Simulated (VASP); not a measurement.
## Hf2Zr2SiC3: convergence with the plane-wave cutoff and number of MPI ranks

A convergence test on Hf2Zr2SiC3: the plane-wave cutoff and number of MPI ranks. The series runs use LDA, on a cell relaxed with PBE. The plane-wave cutoff tried: ENCUT = 240; ENCUT = 300; ENCUT = 360; ENCUT = 400; ENCUT = 460; ENCUT = 520; ENCUT = 640; ENCUT = 800. The number of MPI ranks tried: 1 ranks; 2 ranks; 4 ranks; 8 ranks. The cell is invented: it takes the structure of a Materials Project entry for HfZrC2 (space group 123 there), with some of its atoms replaced by other elements, volume scaled by an estimate. It may not be a known or stable phase.

Method: PBE; plane waves and PAW (Hf_pv, Zr_sv, Si, C), in the first sound run; inputs show where later runs differ, in VASP 6.6.1.

Most raw output is cut from this account.

**1. The starting structure**

Before any relaxation, the start is as follows. Symmetry: I4/mmm, No. 139, tetragonal system. Conventional cell: a = 4.768 Å, b = 4.768 Å, c = 9.520 Å, α = 90.00°, β = 90.00°, γ = 90.00°. Nearest to Hf lie 4 C at 2.38 Å and 2 Si at 2.38 Å. Zr has 1 Si at 2.38 Å and 5 C at 2.38 Å nearest. Nearest to Si lie 2 Zr at 2.38 Å and 4 Hf at 2.38 Å. Nearest to C lie 2 Hf at 2.38 Å and 4 Zr at 2.38 Å. C has 2 Zr at 2.38 Å and 4 Hf at 2.38 Å nearest. It derives from HfZrC2. it takes the structure of a Materials Project entry for HfZrC2 (space group 123 there), with some of its atoms replaced by other elements, volume scaled by an estimate. Farther neighbours are not listed.

As a file:

```xyz
8
Lattice="-2.3840 2.3840 4.7600 2.3840 -2.3840 4.7600 2.3840 2.3840 -4.7600" Properties=species:S:1:pos:R:3 pbc="T T T"
Hf    2.3840    0.0000    0.0000
Hf    0.0000    2.3840    0.0000
Zr    0.0000    0.0000    7.1400
Zr    0.0000    0.0000    2.3800
Si    0.0000    0.0000    0.0000
C     2.3840    0.0000    2.3800
C     0.0000    2.3840    2.3800
C     0.0000    0.0000    4.7600
```

**2. Relaxation of the start cell**

The start need not lie at this functional's minimum. ISIF = 3 frees volume, shape and positions, and EDIFFG sets the threshold on forces and stress at which the search stops. PBE, the usual starting point, adds the gradient of the density.

File INCAR:

```
SYSTEM = Hf2Zr2SiC3
PREC = Accurate
ENCUT = 520
EDIFF = 1E-06
NELM = 100
ISMEAR = -1
SIGMA = 0.05
LREAL = .FALSE.
ALGO = Normal
GGA = PE
LORBIT = 11
LWAVE = .FALSE.
LCHARG = .FALSE.
KPAR = 8
IBRION = 2
NSW = 60
ISIF = 3
EDIFFG = -0.01
```

File POSCAR:

```
Hf2Zr2SiC3
1.0
   -2.3840380000      2.3840380000      4.7600010000
    2.3840380000     -2.3840380000      4.7600010000
    2.3840380000      2.3840380000     -4.7600010000
Hf Zr Si C
2 2 1 3
Direct
    0.0000000000      0.5000000000      0.5000000000
    0.5000000000      0.0000000000      0.5000000000
    0.7500000000      0.7500000000      0.0000000000
    0.2500000000      0.2500000000      0.0000000000
    0.0000000000      0.0000000000      0.0000000000
    0.2500000000      0.7500000000      0.5000000000
    0.7500000000      0.2500000000      0.5000000000
    0.5000000000      0.5000000000      0.0000000000
```

File KPOINTS:

```
Automatic mesh
0
Gamma
7 7 7
0 0 0
```

Potentials, in the order of the species: Hf_pv, Zr_sv, Si and C (PBE family, release 64).

Started as:

```console
$ mpirun -np 8 vasp_std
```

Elapsed: 10 min, on 8 MPI ranks of AMD EPYC 7R43, shared host; peak memory 3.5 GiB; 81 min of CPU time.

Harder data sets than Hf_pv exist (the GW ones), and pressures, volumes and forces can shift noticeably with them. The run keeps the 16 symmetry operations of its start, so it cannot find a distortion of lower symmetry.

Relaxation path:

| step | energy less that of the first step (eV) | largest force (eV/Å) | pressure (GPa) | volume (Å³) |
| --- | --- | --- | --- | --- |
| 1 | 0.0000 | 4.0094 | 14.41 | 108.22 |
| 2 | -0.1088 | 0.5916 | -15.74 | 128.40 |
| 3 | -0.7665 | 1.0745 | -3.93 | 117.90 |
| 4 | -0.7673 | 1.1437 | -3.46 | 117.58 |
| 5 | -0.8730 | 0.2488 | 1.53 | 114.48 |
| 6 | -0.8777 | 0.0160 | 0.61 | 114.99 |
| 7 | -0.8791 | 0.0383 | -0.36 | 115.65 |
| 8 | -0.8796 | 0.0193 | -0.04 | 115.42 |
| 9 | -0.8796 | 0.0197 | -0.04 | 115.43 |
| 10 | -0.8795 | 0.0292 | -0.21 | 115.54 |
| 11 | -0.8796 | 0.0206 | -0.06 | 115.44 |
| 12 | -0.8797 | 0.0037 | 0.02 | 115.39 |

| conventional cell, symmetrised | before | after | change |
| --- | --- | --- | --- |
| a (Å) | 4.768 | 4.896 | +2.7 % |
| b (Å) | 4.768 | 4.896 | +2.7 % |
| c (Å) | 9.520 | 9.629 | +1.1 % |
| volume (Å³/atom) | 13.53 | 14.42 | +6.6 % |

The atoms that moved most (Å, as changes of fractional coordinates times the final cell):

| atom | dx | dy | dz | length |
| --- | --- | --- | --- | --- |
| Zr4 | 0.000 | 0.000 | 0.155 | 0.155 |
| Zr3 | 0.000 | 0.000 | -0.155 | 0.155 |

Final coordinates:

```cif
data_structure
_symmetry_space_group_name_H-M 'P 1'
_symmetry_Int_Tables_number 1
_cell_length_a 5.9299
_cell_length_b 5.9299
_cell_length_c 5.9299
_cell_angle_alpha 131.240
_cell_angle_beta 131.240
_cell_angle_gamma 71.432
_cell_volume 115.39
loop_
_atom_site_label
_atom_site_type_symbol
_atom_site_fract_x
_atom_site_fract_y
_atom_site_fract_z
_atom_site_occupancy
Hf1 Hf 0.00000 0.50000 0.50000 1
Hf2 Hf 0.50000 0.00000 0.50000 1
Zr3 Zr 0.73392 0.73392 0.00000 1
Zr4 Zr 0.26608 0.26608 0.00000 1
Si5 Si 0.00000 0.00000 0.00000 1
C6 C 0.25000 0.75000 0.50000 1
C7 C 0.75000 0.25000 0.50000 1
C8 C 0.50000 0.50000 0.00000 1
```

This step gave:

```yaml
electrons: 60
bands: 36
irreducible_k_points: 40
symmetry_operations: 16
free_energy_toten: -74.5359 eV
energy_at_zero_smearing: -74.5315 eV
fermi_energy: 7.655 eV
pressure: 0.01730 GPa
metallic: yes
scf_cycles_over_all_ionic_steps: 99
```

It ends with a largest force of 0.004 eV/Å and a pressure of 0.02 GPa.

**3. Second relaxation**

A relaxation keeps the plane waves of the cell it began with, so it is repeated from the new cell, on a basis made for it.

INCAR is that of step 2.

File POSCAR:

```
Hf2Zr2SiC3
1.0
   -2.4477608928      2.4477608928      4.8145953800
    2.4477608928     -2.4477608928      4.8145953800
    2.4477608928      2.4477608928     -4.8145953800
Hf Zr Si C
2 2 1 3
Direct
    0.0000000000      0.5000000000      0.5000000000
    0.5000000000      0.0000000000      0.5000000000
    0.7339239079      0.7339239079      0.0000000000
    0.2660760921      0.2660760921      0.0000000000
    0.0000000000      0.0000000000      0.0000000000
    0.2500000000      0.7500000000      0.5000000000
    0.7500000000      0.2500000000      0.5000000000
    0.5000000000      0.5000000000      0.0000000000
```

KPOINTS is that of step 2.

Started as:

```console
$ mpirun -np 8 vasp_std
```

It took 78 s on 8 MPI ranks; peak memory 3.3 GiB; 10 min of CPU time.

Little changed from the start: no atom moved by 0.005 Å and no cell edge by 0.1 %.

Numbers from this step:

| Item | Value |
| --- | --- |
| free energy (TOTEN) | -74.5388 eV |
| energy at zero smearing | -74.5344 eV |
| pressure | 0.01842 GPa |
| SCF cycles over all ionic steps | 16 |

It ends with a largest force of 0.004 eV/Å and a pressure of 0.02 GPa. The volume moved by under 0.01 %: the run met its threshold at the first step.

**4. Plane-wave cutoff: ENCUT = 240**

This step: LDA; plane waves and PAW (Hf_pv, Zr_sv, Si, C); invented cell (VASP 6.6.1).

The basis grows with ENCUT, and energy and stress both move with it. LDA, the lowest rung, knows the local density alone.

File INCAR:

```
SYSTEM = Hf2Zr2SiC3
PREC = Accurate
ENCUT = 240
EDIFF = 1E-06
NELM = 100
ISMEAR = -1
SIGMA = 0.05
LREAL = .FALSE.
ALGO = Normal
GGA = CA
LORBIT = 11
LWAVE = .FALSE.
LCHARG = .FALSE.
KPAR = 8
ISIF = 2
```

POSCAR is that of step 3.

KPOINTS is that of step 3.

Started as:

```console
$ mpirun -np 8 vasp_std
```

Run time: 26 s. Hardware: 8 MPI ranks; peak memory 1.3 GiB.

The PAW data sets were made with PBE, though LDA sets exist; this is a small mismatch.

Numbers from this step:

```yaml
scf_cycles: 15
free_energy_toten: -81.3443 eV
energy_at_zero_smearing: -81.3393 eV
fermi_energy: 7.418 eV
pressure: -19.13 GPa
```

The series starts at -10.1674 eV an atom and -19.13 GPa, after 15 cycles in 26 s.

**5. Plane-wave cutoff: ENCUT = 300**

INCAR, as its differences from that of step 4:

```diff
@@ -2,3 +2,3 @@
 PREC = Accurate
-ENCUT = 240
+ENCUT = 300
 EDIFF = 1E-06
```

POSCAR is that of step 4.

KPOINTS is that of step 4.

Started as:

```console
$ mpirun -np 8 vasp_std
```

It took 41 s on 8 MPI ranks; peak memory 1.7 GiB.

Against the run before the energy moves by -0.28 meV an atom and the pressure by +5.76 GPa, after 15 cycles in 41 s.

**6. Plane-wave cutoff: ENCUT = 360**

INCAR, as its differences from that of step 5:

```diff
@@ -2,3 +2,3 @@
 PREC = Accurate
-ENCUT = 300
+ENCUT = 360
 EDIFF = 1E-06
```

POSCAR is that of step 5.

KPOINTS is that of step 5.

Started as:

```console
$ mpirun -np 8 vasp_std
```

Wall time 33 s (8 MPI ranks); peak memory 2 GiB.

Against the run before the energy moves by -5.79 meV an atom and the pressure by +2.89 GPa, after 15 cycles in 33 s.

**7. Plane-wave cutoff: ENCUT = 400**

INCAR, as its differences from that of step 6:

```diff
@@ -2,3 +2,3 @@
 PREC = Accurate
-ENCUT = 360
+ENCUT = 400
 EDIFF = 1E-06
```

POSCAR is that of step 6.

KPOINTS is that of step 6.

Started as:

```console
$ mpirun -np 8 vasp_std
```

It took 52 s on 8 MPI ranks; peak memory 2.1 GiB.

Against the run before the energy moves by -2.06 meV an atom and the pressure by +1.04 GPa, after 15 cycles in 52 s.

**8. Plane-wave cutoff: ENCUT = 460**

INCAR, as its differences from that of step 7:

```diff
@@ -2,3 +2,3 @@
 PREC = Accurate
-ENCUT = 400
+ENCUT = 460
 EDIFF = 1E-06
```

POSCAR is that of step 7.

KPOINTS is that of step 7.

Started as:

```console
$ mpirun -np 8 vasp_std
```

It took 68 s on 8 MPI ranks; peak memory 2.4 GiB; 8.8 min of CPU time.

Against the run before the energy moves by -0.49 meV an atom and the pressure by +0.65 GPa, after 15 cycles in 68 s.

**9. Plane-wave cutoff: ENCUT = 520**

INCAR, as its differences from that of step 8:

```diff
@@ -2,3 +2,3 @@
 PREC = Accurate
-ENCUT = 460
+ENCUT = 520
 EDIFF = 1E-06
```

POSCAR is that of step 8.

KPOINTS is that of step 8.

Started as:

```console
$ mpirun -np 8 vasp_std
```

Elapsed: 86 s, on 8 MPI ranks; peak memory 2.9 GiB.

Against the run before the energy moves by +0.31 meV an atom and the pressure by +0.13 GPa, after 15 cycles in 86 s.

**10. Plane-wave cutoff: ENCUT = 640**

INCAR, as its differences from that of step 9:

```diff
@@ -2,3 +2,3 @@
 PREC = Accurate
-ENCUT = 520
+ENCUT = 640
 EDIFF = 1E-06
```

POSCAR is that of step 9.

KPOINTS is that of step 9.

Started as:

```console
$ mpirun -np 8 vasp_std
```

The job ended after 1.9 min (8 MPI ranks; peak memory 3.4 GiB).

Against the run before the energy moves by -0.01 meV an atom and the pressure by -0.04 GPa, after 15 cycles in 1.9 min.

**11. Plane-wave cutoff: ENCUT = 800**

INCAR, as its differences from that of step 10:

```diff
@@ -2,3 +2,3 @@
 PREC = Accurate
-ENCUT = 640
+ENCUT = 800
 EDIFF = 1E-06
```

POSCAR is that of step 10.

KPOINTS is that of step 10.

Started as:

```console
$ mpirun -np 8 vasp_std
```

Wall time 2.5 min (8 MPI ranks); peak memory 4.3 GiB; 20 min of CPU time.

Against the run before the energy moves by -0.46 meV an atom and the pressure by +0.03 GPa, after 15 cycles in 2.5 min.

**12. The plane-wave cutoff series as a table**

This step: convergence of LDA results with the cutoff; plane waves and PAW; invented cell (VASP 6.6.1).

This step runs nothing: it gathers the runs above.

Differences are taken from the run with ENCUT = 800. Results of the series, by row:

| setting | status | energy less the reference (meV/atom) | pressure (GPa) | largest force difference (meV/Å) | SCF cycles | wall time (s) |
| --- | --- | --- | --- | --- | --- | --- |
| ENCUT = 240 | converged | 8.791 | -19.13 | 2.393 | 15 | 26 |
| ENCUT = 300 | converged | 8.511 | -13.37 | 16.99 | 15 | 41 |
| ENCUT = 360 | converged | 2.717 | -10.49 | 4.357 | 15 | 33 |
| ENCUT = 400 | converged | 0.6533 | -9.446 | 2.035 | 15 | 52 |
| ENCUT = 460 | converged | 0.1623 | -8.794 | 0.962 | 15 | 68 |
| ENCUT = 520 | converged | 0.4691 | -8.669 | 1.621 | 15 | 86 |
| ENCUT = 640 | converged | 0.459 | -8.711 | 0.718 | 15 | 117 |
| ENCUT = 800 | converged | 0 | -8.683 | 0 | 15 | 151 |

**13. Number of MPI ranks: 1 ranks**

This step: LDA; plane waves and PAW (Hf_pv, Zr_sv, Si, C); invented cell (VASP 6.6.1).

The same run on more MPI ranks shows how well it scales.

INCAR, as its differences from that of step 11:

```diff
@@ -2,3 +2,3 @@
 PREC = Accurate
-ENCUT = 800
+ENCUT = 520
 EDIFF = 1E-06
@@ -13,3 +13,2 @@
 LCHARG = .FALSE.
-KPAR = 8
 ISIF = 2
```

POSCAR is that of step 11.

KPOINTS is that of step 11.

Started as:

```console
$ mpirun -np 1 vasp_std
```

It took 5.3 min on 1 MPI rank; peak memory 0.34 GiB.

Numbers from this step:

| Quantity | Value |
| --- | --- |
| free energy (TOTEN) | -81.4107 eV |
| energy at zero smearing | -81.4059 eV |
| Fermi energy | 7.368 eV |
| pressure | -8.669 GPa |

The series starts at -10.1757 eV an atom and -8.67 GPa, after 15 cycles in 5.3 min.

**14. Number of MPI ranks: 2 ranks**

INCAR, as its differences from that of step 13:

```diff
@@ -13,2 +13,3 @@
 LCHARG = .FALSE.
+KPAR = 2
 ISIF = 2
```

POSCAR is that of step 13.

KPOINTS is that of step 13.

Started as:

```console
$ mpirun -np 2 vasp_std
```

The job ended after 2.7 min (2 MPI ranks; peak memory 0.68 GiB; 5.4 min of CPU time).

Against the first of the series the energy stays within 0.01 meV an atom and the pressure within 0.01 GPa, after 15 cycles in 2.7 min.

**15. Number of MPI ranks: 4 ranks**

INCAR, as its differences from that of step 14:

```diff
@@ -13,3 +13,3 @@
 LCHARG = .FALSE.
-KPAR = 2
+KPAR = 4
 ISIF = 2
```

POSCAR is that of step 14.

KPOINTS is that of step 14.

Started as:

```console
$ mpirun -np 4 vasp_std
```

The job ended after 94 s (4 MPI ranks; peak memory 1.4 GiB; 6.2 min of CPU time).

Against the first of the series the energy stays within 0.01 meV an atom and the pressure within 0.01 GPa, after 15 cycles in 94 s.

**16. Number of MPI ranks: 8 ranks**

INCAR, as its differences from that of step 15:

```diff
@@ -13,3 +13,3 @@
 LCHARG = .FALSE.
-KPAR = 4
+KPAR = 8
 ISIF = 2
```

POSCAR is that of step 15.

KPOINTS is that of step 15.

Started as:

```console
$ mpirun -np 8 vasp_std
```

Wall time 53 s (8 MPI ranks); peak memory 2.8 GiB.

Against the first of the series the energy stays within 0.01 meV an atom and the pressure within 0.01 GPa, after 15 cycles in 53 s.

**17. The number of MPI ranks series as a table**

This step: convergence of LDA results with the layout; plane waves and PAW; invented cell (VASP 6.6.1).

Derived from the runs above.

Differences are taken from the run with 1 ranks. Results of the series, by row:

| setting | status | energy less the reference (meV/atom) | pressure (GPa) | largest force difference (meV/Å) | SCF cycles | wall time (s) |
| --- | --- | --- | --- | --- | --- | --- |
| 1 ranks | converged | 0 | -8.669 | 0 | 15 | 317.1 |
| 2 ranks | converged | 0 | -8.669 | 0 | 15 | 162 |
| 4 ranks | converged | 0 | -8.669 | 0 | 15 | 94 |
| 8 ranks | converged | 0 | -8.669 | 0 | 15 | 53 |

**18. What came out**

```json
{
 "plane-wave cutoff from which the energy stays within 10 meV/atom of the reference": "ENCUT = 240",
 "plane-wave cutoff from which the energy stays within 1 meV/atom of the reference": "ENCUT = 400",
 "plane-wave cutoff from which the pressure stays within 0.2 GPa of the reference": "ENCUT = 460",
 "spread of the pressure over the plane-wave cutoff": "10.5 GPa",
 "spread of the energy over the plane-wave cutoff": "8.79 meV/atom",
 "wall time from fewest to most ranks": "5.3 min to 53 s"
}
```

In words: From ENCUT = 400 on, the energy stays within 1 meV an atom of the reference, at 34 % of its time. The pressure holds within 0.2 GPa from ENCUT = 460 on. These cutoffs are 0.6 to 2 times the default of the data sets, about 400 eV; at the default the run is off by +0.7 meV an atom, -0.76 GPa, 2.0 meV/Å in forces, and at 1.3 times by +0.5 meV an atom, +0.01 GPa, 1.6 meV/Å in forces. Energy differences between like cells converge faster than these totals. On 8 ranks the run uses the cores at 75 % of the efficiency of 1. Differences are taken from the run with ENCUT = 800, which is itself not the exact limit. Going from 1 ranks to 8 ranks shortens the run by a factor of 6.0; on a shared host such times are rough. The runs at ENCUT = 240; ENCUT = 300 are over 30 meV an atom or 2 GPa off and describe the material poorly.

[Lines on the potential files, build, host, timing and source positions are cut from VASP's logs without a mark.]

[Logs are printed without paths, hosts, clocks, repeated set-up lines and the standing remarks that a program may print on its own settings, such as how far it seeks lower states.]

[Hosts, paths, dates, database ids (printed as entryN), source tags and the programs' standing remarks are cut or masked in the printed files.]

[A measured line is paired with the nearest computed mode of its activity, which favours agreement.]

[In band tables of VASP the shares of atoms and orbitals are scaled to a sum of 1 inside the atoms' spheres.]
